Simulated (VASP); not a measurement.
# MnRu (P-6m2) in VASP: notebook

The runs below take MnRu through single point, with PBEsol.

Program: VASP 6.6.1. These are calculated values, not measurements. Logs are shortened: lines on timing, memory, paths and dates and some standing lists are left out, and cuts for length are marked.

## (1) The cell of the first run

The structure is hexagonal, space group P-6m2 (No. 187). The conventional cell has a = 2.396 Å, b = 2.396 Å, c = 3.710 Å, α = 90.00°, β = 90.00°, γ = 120.00°. Mn (site symmetry -6m2) has 6 Ru at 2.31 Å and 6 Mn at 2.40 Å within 3.1 Å. Ru (site symmetry -6m2) has 6 Mn at 2.31 Å and 6 Ru at 2.40 Å within 3.1 Å.

## (2) Single point, PBEsol (volume scaled by 0.76)

Input file INCAR:

```
SYSTEM = MnRu
PREC     = Accurate       ! precision mode
ENCUT    = 600            ! plane-wave cutoff, eV
EDIFF    = 1E-6           ! SCF threshold, eV
ISMEAR   = -1             ! smearing method
SIGMA    = 0.05           ! smearing width, eV
LREAL    = .FALSE.        ! projectors in reciprocal space
LASPH    = .TRUE.         ! aspherical terms in the spheres
NELM     = 120            ! most SCF steps
ALGO     = Normal         ! electronic algorithm
ISIF     = 2              ! what is computed and relaxed
LWAVE    = .FALSE.        ! write WAVECAR
LCHARG   = .FALSE.        ! write CHGCAR
GGA      = PS             ! functional
NBANDS   = 22             ! bands
GGA_COMPAT= .FALSE.
```

Input file KPOINTS:

```
regular mesh
0
G
  13 13 7
  0 0 0
```

Input file POSCAR:

```
MnRu
1.0
    2.3957238689      0.0000000000      0.0000000000
   -1.1978619344      2.0747577309      0.0000000000
    0.0000000000      0.0000000000      3.7101026578
Mn Ru
1 1
Direct
    0.6666666667      0.3333333333      0.5000000000
    0.3333333333      0.6666666667      0.0000000000
```

Potentials or basis: VASP PAW PBE potentials, release 64 (Mn_sv, Ru_sv).

The run is started by

```console
> cat potpaw_PBE.64/Mn_sv/POTCAR potpaw_PBE.64/Ru_sv/POTCAR > POTCAR
> mpirun -np 1 vasp_std > vasp.out
```

OUTCAR:

```text
SYSTEM = MnRu
   PREC = Accurate
   ENCUT = 600
   EDIFF = 1E-6
   ISMEAR = -1
   LREAL = .FALSE.
   LASPH = .TRUE.
   NELM = 120
   ISIF = 2
   GGA = PS

 ion  position               nearest neighbor table
   1  0.667  0.333  0.500-   2 2.31   2 2.31   2 2.31   2 2.31   2 2.31   2 2.31
   2  0.333  0.667  0.000-   1 2.31   1 2.31   1 2.31   1 2.31   1 2.31   1 2.31

  LATTYP: Found a hexagonal cell.
 ALAT       =     2.3957238689
 C/A-ratio  =     1.5486353440

  Lattice vectors:

 A1 = (   2.3957238689,   0.0000000000,   0.0000000000)
 A2 = (  -1.1978619344,   2.0747577309,   0.0000000000)
 A3 = (   0.0000000000,   0.0000000000,   3.7101026578)

Analysis of symmetry for initial positions (statically):
=====================================================================
 Subroutine PRICEL returns:
 Original cell was already a primitive cell.

 Routine SETGRP: Setting up the symmetry group for a
 hexagonal supercell.

 Subroutine GETGRP returns: Found 12 space group operations
 (whereof 12 operations were pure point group operations)
 out of a pool of 24 trial point group operations.

The static configuration has the point symmetry D_3h.

Analysis of symmetry for dynamics (positions and initial velocities):
=====================================================================
 Subroutine PRICEL returns:
 Original cell was already a primitive cell.

 Routine SETGRP: Setting up the symmetry group for a
 hexagonal supercell.

 Subroutine GETGRP returns: Found 12 space group operations
 (whereof 12 operations were pure point group operations)
 out of a pool of 24 trial point group operations.

The dynamic configuration has the point symmetry D_3h.

 Subroutine INISYM returns: Found 12 space group operations
 (whereof 12 operations are pure point group operations),
 and found     1 'primitive' translations

----------------------------------------------------------------------------------------

                                     Primitive cell

  volume of cell :      18.4412

  direct lattice vectors                    reciprocal lattice vectors
     2.395723869  0.000000000  0.000000000     0.417410376  0.240991993  0.000000000
    -1.197861934  2.074757731  0.000000000     0.000000000  0.481983985  0.000000000
     0.000000000  0.000000000  3.710102658     0.000000000  0.000000000  0.269534321

  length of vectors
     2.395723869  2.395723869  3.710102658     0.481983985  0.481983985  0.269534321

  position of ions in fractional coordinates (direct lattice)
     0.666666667  0.333333333  0.500000000
     0.333333333  0.666666667  0.000000000

  ion indices of the primitive-cell ions
   primitive index   ion index
                 1           1
                 2           2

----------------------------------------------------------------------------------------

 KPOINTS: regular mesh

Automatic generation of k-mesh.
 Grid dimensions read from file:
 generate k-points for:   13   13    7

 Generating k-lattice:

  Cartesian coordinates                     Fractional coordinates (reciprocal lattice)
     0.032108490  0.018537846  0.000000000     0.076923077  0.000000000  0.000000000
     0.000000000  0.037075691  0.000000000     0.000000000  0.076923077  0.000000000
     0.000000000  0.000000000  0.038504903     0.000000000  0.000000000  0.142857143

  Length of vectors
     0.037075691  0.037075691  0.038504903

  Shift w.r.t. Gamma in fractional coordinates (k-lattice)
     0.000000000  0.000000000  0.000000000

 Subroutine IBZKPT returns following result:
 ===========================================

 Found     84 irreducible k-points:

 Following reciprocal coordinates:
            Coordinates               Weight
  0.000000  0.000000  0.000000      1.000000
  0.076923  0.000000  0.000000      6.000000
  0.153846  0.000000  0.000000      6.000000
  0.230769  0.000000  0.000000      6.000000
  0.307692  0.000000  0.000000      6.000000
  0.384615  0.000000  0.000000      6.000000
[... 16 lines left out ...]
  0.076923  0.000000  0.142857     12.000000
  0.153846  0.000000  0.142857     12.000000
 [... further k-points ...]
   k-points           NKPTS =     84   k-points in BZ     NKDIM =     84   number of bands    NBANDS=     22
   number of dos      NEDOS =    301   number of ions     NIONS =      2
   total plane-waves  NPLWV =  12000
   dimension x,y,z NGX =    20 NGY =   20 NGZ =   30
   dimension x,y,z NGXF=    40 NGYF=   40 NGZF=   60
   ions per type =               1   1
   NGX,Y,Z   is equivalent  to a cutoff of  13.88, 13.88, 13.44 a.u.
   NGXF,Y,Z  is equivalent  to a cutoff of  27.76, 27.76, 26.89 a.u.
 SYSTEM =  MnRu
   PREC   = accura    normal or accurate (medium, high low for compatibility)
   ISTART =      0    job   : 0-new  1-cont  2-samecut
   ICHARG =      2    charge: 1-file 2-atom 10-const
   ISPIN  =      1    spin polarized calculation?
   LNONCOLLINEAR =      F non collinear calculations
   LSORBIT =      F    spin-orbit coupling
   LASPH  =      T    aspherical Exc in radial PAW
   ENCUT  =  600.0 eV  44.10 Ry    6.64 a.u.   4.78  4.78  7.41*2*pi/ulx,y,z
   NELM   =    120;   NELMIN=  2; NELMDL= -5     # of ELM steps
   EDIFF  = 0.1E-05   stopping-criterion for ELM
   LREAL  =      F    real-space projection
   EDIFFG = 0.1E-04   stopping-criterion for IOM
   NSW    =      0    number of steps for IOM
   IBRION =     -1    ionic relax: 0-MD 1-quasi-New 2-CG
   NFREE  =      0    steps in history (QN), initial steepest desc. (CG)
   ISIF   =      2    stress and relaxation
   ISYM   =      2    0-nonsym 1-usesym 2-fastsym
   POTIM  = 0.5000    time-step for ionic-motion
   TEBEG  =    0.0;   TEEND  =   0.0 temperature during run
   PSTRESS=    0.0 pullay stress
   NELECT =      31.0000    total number of electrons
   NUPDOWN=      -1.0000    fix difference up-down
   EMIN   =  10.00;   EMAX   =-10.00  energy-range for DOS
   EFERMI =   0.00;   METHOD = LEGACY
   ISMEAR =    -1;   SIGMA  =   0.05  broadening in eV -4-tet -1-fermi 0-gaus
   EFERMI_NEDOS =   21; number of points for ismear=-14 and -15
   IALGO  =     38    algorithm
   IMIX   =      4    mixing-type and parameters
     AMIX     =   0.40;   BMIX     =  1.00
     AMIX_MAG =   1.60;   BMIX_MAG =  1.00
  volume/ion in A,a.u.               =       9.22        62.22
  Fermi-wavevector in a.u.,A,eV,Ry     =   1.946549  3.678444 51.553203  3.789054
  Thomas-Fermi vector in A             =   2.974997
   LORBIT       =      0    0 simple, 1 ext, 2 COOP (PROOUT), +10 PAW based schemes
   GGA     = PS    functional components
   LHFCALC =     F    Hartree Fock is set to
   AEXX    =    0.0000 exact exchange contribution
   IVDW    =     0    specifies the selected vdW correction
   LEPSILON=     F    determine dielectric tensor
   LRPA    =     F    only Hartree local field effects (RPA)
 non-spin polarized calculation
  energy-cutoff  :      600.00
  volume of cell :       18.44
 maximum number of plane-waves:       632
 NGX is ok and might be reduce to    20
   NGX =  9   NGY =  9   NGZ = 15

 number of electron      30.9999986 magnetization

 Free energy of the ion-electron system (eV)
  ---------------------------------------------------
  ext. energy  EPLUGINS =         0.00000000
  ---------------------------------------------------
  free energy    TOTEN  =       -17.97185498 eV

  energy without entropy =      -17.96146483  energy(sigma->0) =      -17.96665990

 E-fermi :  20.4478     XC(G=0): -16.1669

 val. band max:       20.4318333083   @ k =   0.4615   0.0000   0.4286
 cond. band min:      20.4534846543   @ k =   0.1538   0.0000   0.2857
 fundamental gap:      0.0216513460
 Fermi energy:        20.4478354432

 k-point     1 :       0.0000    0.0000    0.0000
  band No.  band energies     occupation
      1     -58.6041      2.00000
      2     -53.1077      2.00000
      3     -27.8976      2.00000
      4     -27.0035      2.00000
      5     -27.0035      2.00000
      6     -22.8950      2.00000
[... 14 lines left out ...]
     21      34.6644      0.00000
     22      36.5136      0.00000

 k-point     2 :       0.0769    0.0000    0.0000
  band No.  band energies     occupation
      1     -58.5942      2.00000
      2     -53.0833      2.00000
      3     -27.8776      2.00000
      4     -27.0536      2.00000
      5     -27.0157      2.00000
      6     -22.8906      2.00000
[... 14 lines left out ...]
     21      34.6282      0.00000
     22      37.1432      0.00000

 k-point     3 :       0.1538    0.0000    0.0000
  band No.  band energies     occupation
      1     -58.5665      2.00000
      2     -53.0152      2.00000
      3     -27.8220      2.00000
      4     -27.1914      2.00000
      5     -27.0487      2.00000
      6     -22.8783      2.00000
[... 14 lines left out ...]
     21      34.4610      0.00000
     22      38.6776      0.00000

 k-point     4 :       0.2308    0.0000    0.0000
  band No.  band energies     occupation
      1     -58.5273      2.00000
      2     -52.9178      2.00000
      3     -27.7433      2.00000
      4     -27.3839      2.00000
      5     -27.0950      2.00000
      6     -23.0106      2.00000
[... 14 lines left out ...]
     21      34.1308      0.00000
     22      38.2716      0.00000

 k-point     5 :       0.3077    0.0000    0.0000
  band No.  band energies     occupation
      1     -58.4855      2.00000
      2     -52.8127      2.00000
      3     -27.6589      2.00000
      4     -27.5865      2.00000
      5     -27.1441      2.00000
      6     -23.5550      2.00000
[... 14 lines left out ...]
     21      33.4752      0.00000
     22      35.9985      0.00000

 k-point     6 :       0.3846    0.0000    0.0000
  band No.  band energies     occupation
      1     -58.4506      2.00000
      2     -52.7242      2.00000
      3     -27.7525      2.00000
      4     -27.5879      2.00000
      5     -27.1846      2.00000
      6     -23.9913      2.00000
[... 14 lines left out ...]
     21      33.4704      0.00000
     22      34.8170      0.00000

 k-point     7 :       0.4615    0.0000    0.0000
  band No.  band energies     occupation
      1     -58.4309      2.00000
      2     -52.6736      2.00000
      3     -27.8457      2.00000
      4     -27.5476      2.00000
      5     -27.2073      2.00000
      6     -24.2322      2.00000
[... 324 lines left out ...]
      6     -23.9128      2.00000
[... 14 lines left out ...]
     21      32.2022      0.00000
     22      37.3502      0.00000

 k-point    21 :       0.3077    0.3077    0.0000
  band No.  band energies     occupation
      1     -58.4082      2.00000
      2     -52.6153      2.00000
      3     -27.6647      2.00000
      4     -27.5375      2.00000
      5     -27.5030      2.00000
      6     -23.7377      2.00000
[... 14 lines left out ...]
     21      30.9323      0.00000
     22      38.3401      0.00000

 k-point    22 :       0.0000    0.0000    0.1429
  band No.  band energies     occupation
      1     -58.6020      2.00000
      2     -53.1122      2.00000
      3     -27.8497      2.00000
      4     -27.0025      2.00000
      5     -27.0025      2.00000
      6     -22.9581      2.00000
[... 14 lines left out ...]
     21      35.4239      0.00000
     22      36.3666      0.00000

 k-point    23 :       0.0769    0.0000    0.1429
  band No.  band energies     occupation
      1     -58.5921      2.00000
      2     -53.0876      2.00000
      3     -27.8333      2.00000
      4     -27.0536      2.00000
      5     -27.0145      2.00000
      6     -22.9497      2.00000
[... 14 lines left out ...]
     21      35.5060      0.00000
     22      36.9285      0.00000

 k-point    24 :       0.1538    0.0000    0.1429
  band No.  band energies     occupation
      1     -58.5647      2.00000
      2     -53.0188      2.00000
      3     -27.7874      2.00000
      4     -27.1930      2.00000
      5     -27.0474      2.00000
      6     -22.9279      2.00000
[... 14 lines left out ...]
     21      35.5231      0.00000
     22      38.4416      0.00000

 [... further k-points ...]
[... 5 lines left out ...]
  --------------------------------------------------------------------------------------
  -------------------------------------------------------------------------------------
  Total       16.9988457     16.9988457     17.4836053      0.0000000     -0.0000000      0.0000000
  in kB     1476.8620666   1476.8620666   1518.9780497      0.0000000     -0.0000000      0.0000000
  external PRESSURE =    1490.9007277 kB  Pullay stress =       0.0000000 kB

 VOLUME and BASIS-vectors are now :
 -----------------------------------------------------------------------------
  energy-cutoff  :      600.00
  volume of cell :       18.44
      direct lattice vectors                 reciprocal lattice vectors
     2.395723869  0.000000000  0.000000000     0.417410376  0.240991993  0.000000000
    -1.197861934  2.074757731  0.000000000     0.000000000  0.481983985  0.000000000
     0.000000000  0.000000000  3.710102658     0.000000000  0.000000000  0.269534321

 POSITION                                       TOTAL-FORCE (eV/Angst)
 -----------------------------------------------------------------------------------
      1.19786      0.69159      1.85505         0.000000      0.000000      0.000000
     -0.00000      1.38317      0.00000        -0.000000      0.000000      0.000000
 -----------------------------------------------------------------------------------
    total drift:                               -0.000001      0.000001      0.000000

  FREE ENERGIE OF THE ION-ELECTRON SYSTEM (eV)
  ---------------------------------------------------
  free  energy   TOTEN  =       -17.9718549772 eV

  energy  without entropy=      -17.9614648326  energy(sigma->0) =      -17.96665990
```

It took 29 s on 1 thread of Intel Xeon Platinum 8488C (Sapphire Rapids), shared host; peak memory 0.16 GiB.

What came out:

```
Free energy : -17.9719 eV
Pressure    : 149.1 GPa
```

Caveat: the PAW data sets were made with another functional, which shifts forces and pressure a little. Spin polarisation is off, so any magnetic state and its effect on volume and gap are missing.

## (3) Single point, PBEsol, collinear spin, ferromagnetic start (volume scaled by 0.76)

Input file INCAR:

```
PREC     = Accurate       # precision mode
ENCUT    = 600            # plane-wave cutoff, eV
EDIFF    = 1E-6           # SCF threshold, eV
ISMEAR   = -1             # smearing method
SIGMA    = 0.05           # smearing width, eV
LREAL    = False          # projectors in reciprocal space
LASPH    = True           # aspherical terms in the spheres
NELM     = 200            # most SCF steps
ALGO     = Normal         # electronic algorithm
ISIF     = 2              # what is computed and relaxed
LWAVE    = False          # write WAVECAR
LCHARG   = False          # write CHGCAR
ISPIN    = 2              # spin polarisation
MAGMOM   = 4 1.5          # initial moments
LORBIT   = 11             # projections on sites
LMAXMIX  = 4              # l up to which the mixer works
GGA      = PS             # functional
NBANDS   = 26             # bands
GGA_COMPAT= False
```

Input file KPOINTS:

```
Automatic mesh
0
Gamma
  13 13 7
```

POSCAR is that of step 2.

Potentials or basis: VASP PAW PBE potentials, release 64 (Mn_sv, Ru_sv).

The run is started by

```console
> cat potpaw_PBE.64/Mn_sv/POTCAR potpaw_PBE.64/Ru_sv/POTCAR > POTCAR
> mpirun -np 1 vasp_std > vasp.out
```

Wall time 96 s (1 thread of AMD EPYC 7R43 (Zen 3), shared host); peak memory 0.16 GiB.

Results (log left out):

| Quantity | Value |
| --- | --- |
| Free energy | -17.9719 eV |
| Pressure | 149.1 GPa |
| Net moment | 0.00 μB per cell |
| Valence electrons inside the program's atomic spheres | Mn 13.37; Ru 14.21 |

Stress tensor (GPa, compression positive):
```
147.71   0.00   0.00
  0.00 147.71   0.00
  0.00   0.00 151.90
```

Levels at points of the mesh, in eV from the Fermi level:
Spin up:
| k point | band 11 | band 12 | band 13 | band 14 | band 15 | band 16 | band 17 | band 18 | band 19 | band 20 |
| --- | --- | --- | --- | --- | --- | --- | --- | --- | --- | --- |
| (0.00, 0.00, 0.00) | -3.55 | -3.55 | -1.89 | -1.20 | -1.20 | -1.15 | -1.15 | 2.12 | 2.12 | 2.23 |
Spin down:
```csv
k point,band 13,band 14,band 15,band 16,band 17,band 18
"(0.00, 0.00, 0.00)",-1.89,-1.20,-1.20,-1.15,-1.15,2.12
```

Caveat: the starting moments collapsed, and a magnetic state may lie lower; the PAW data sets were made with another functional, which shifts forces and pressure a little.
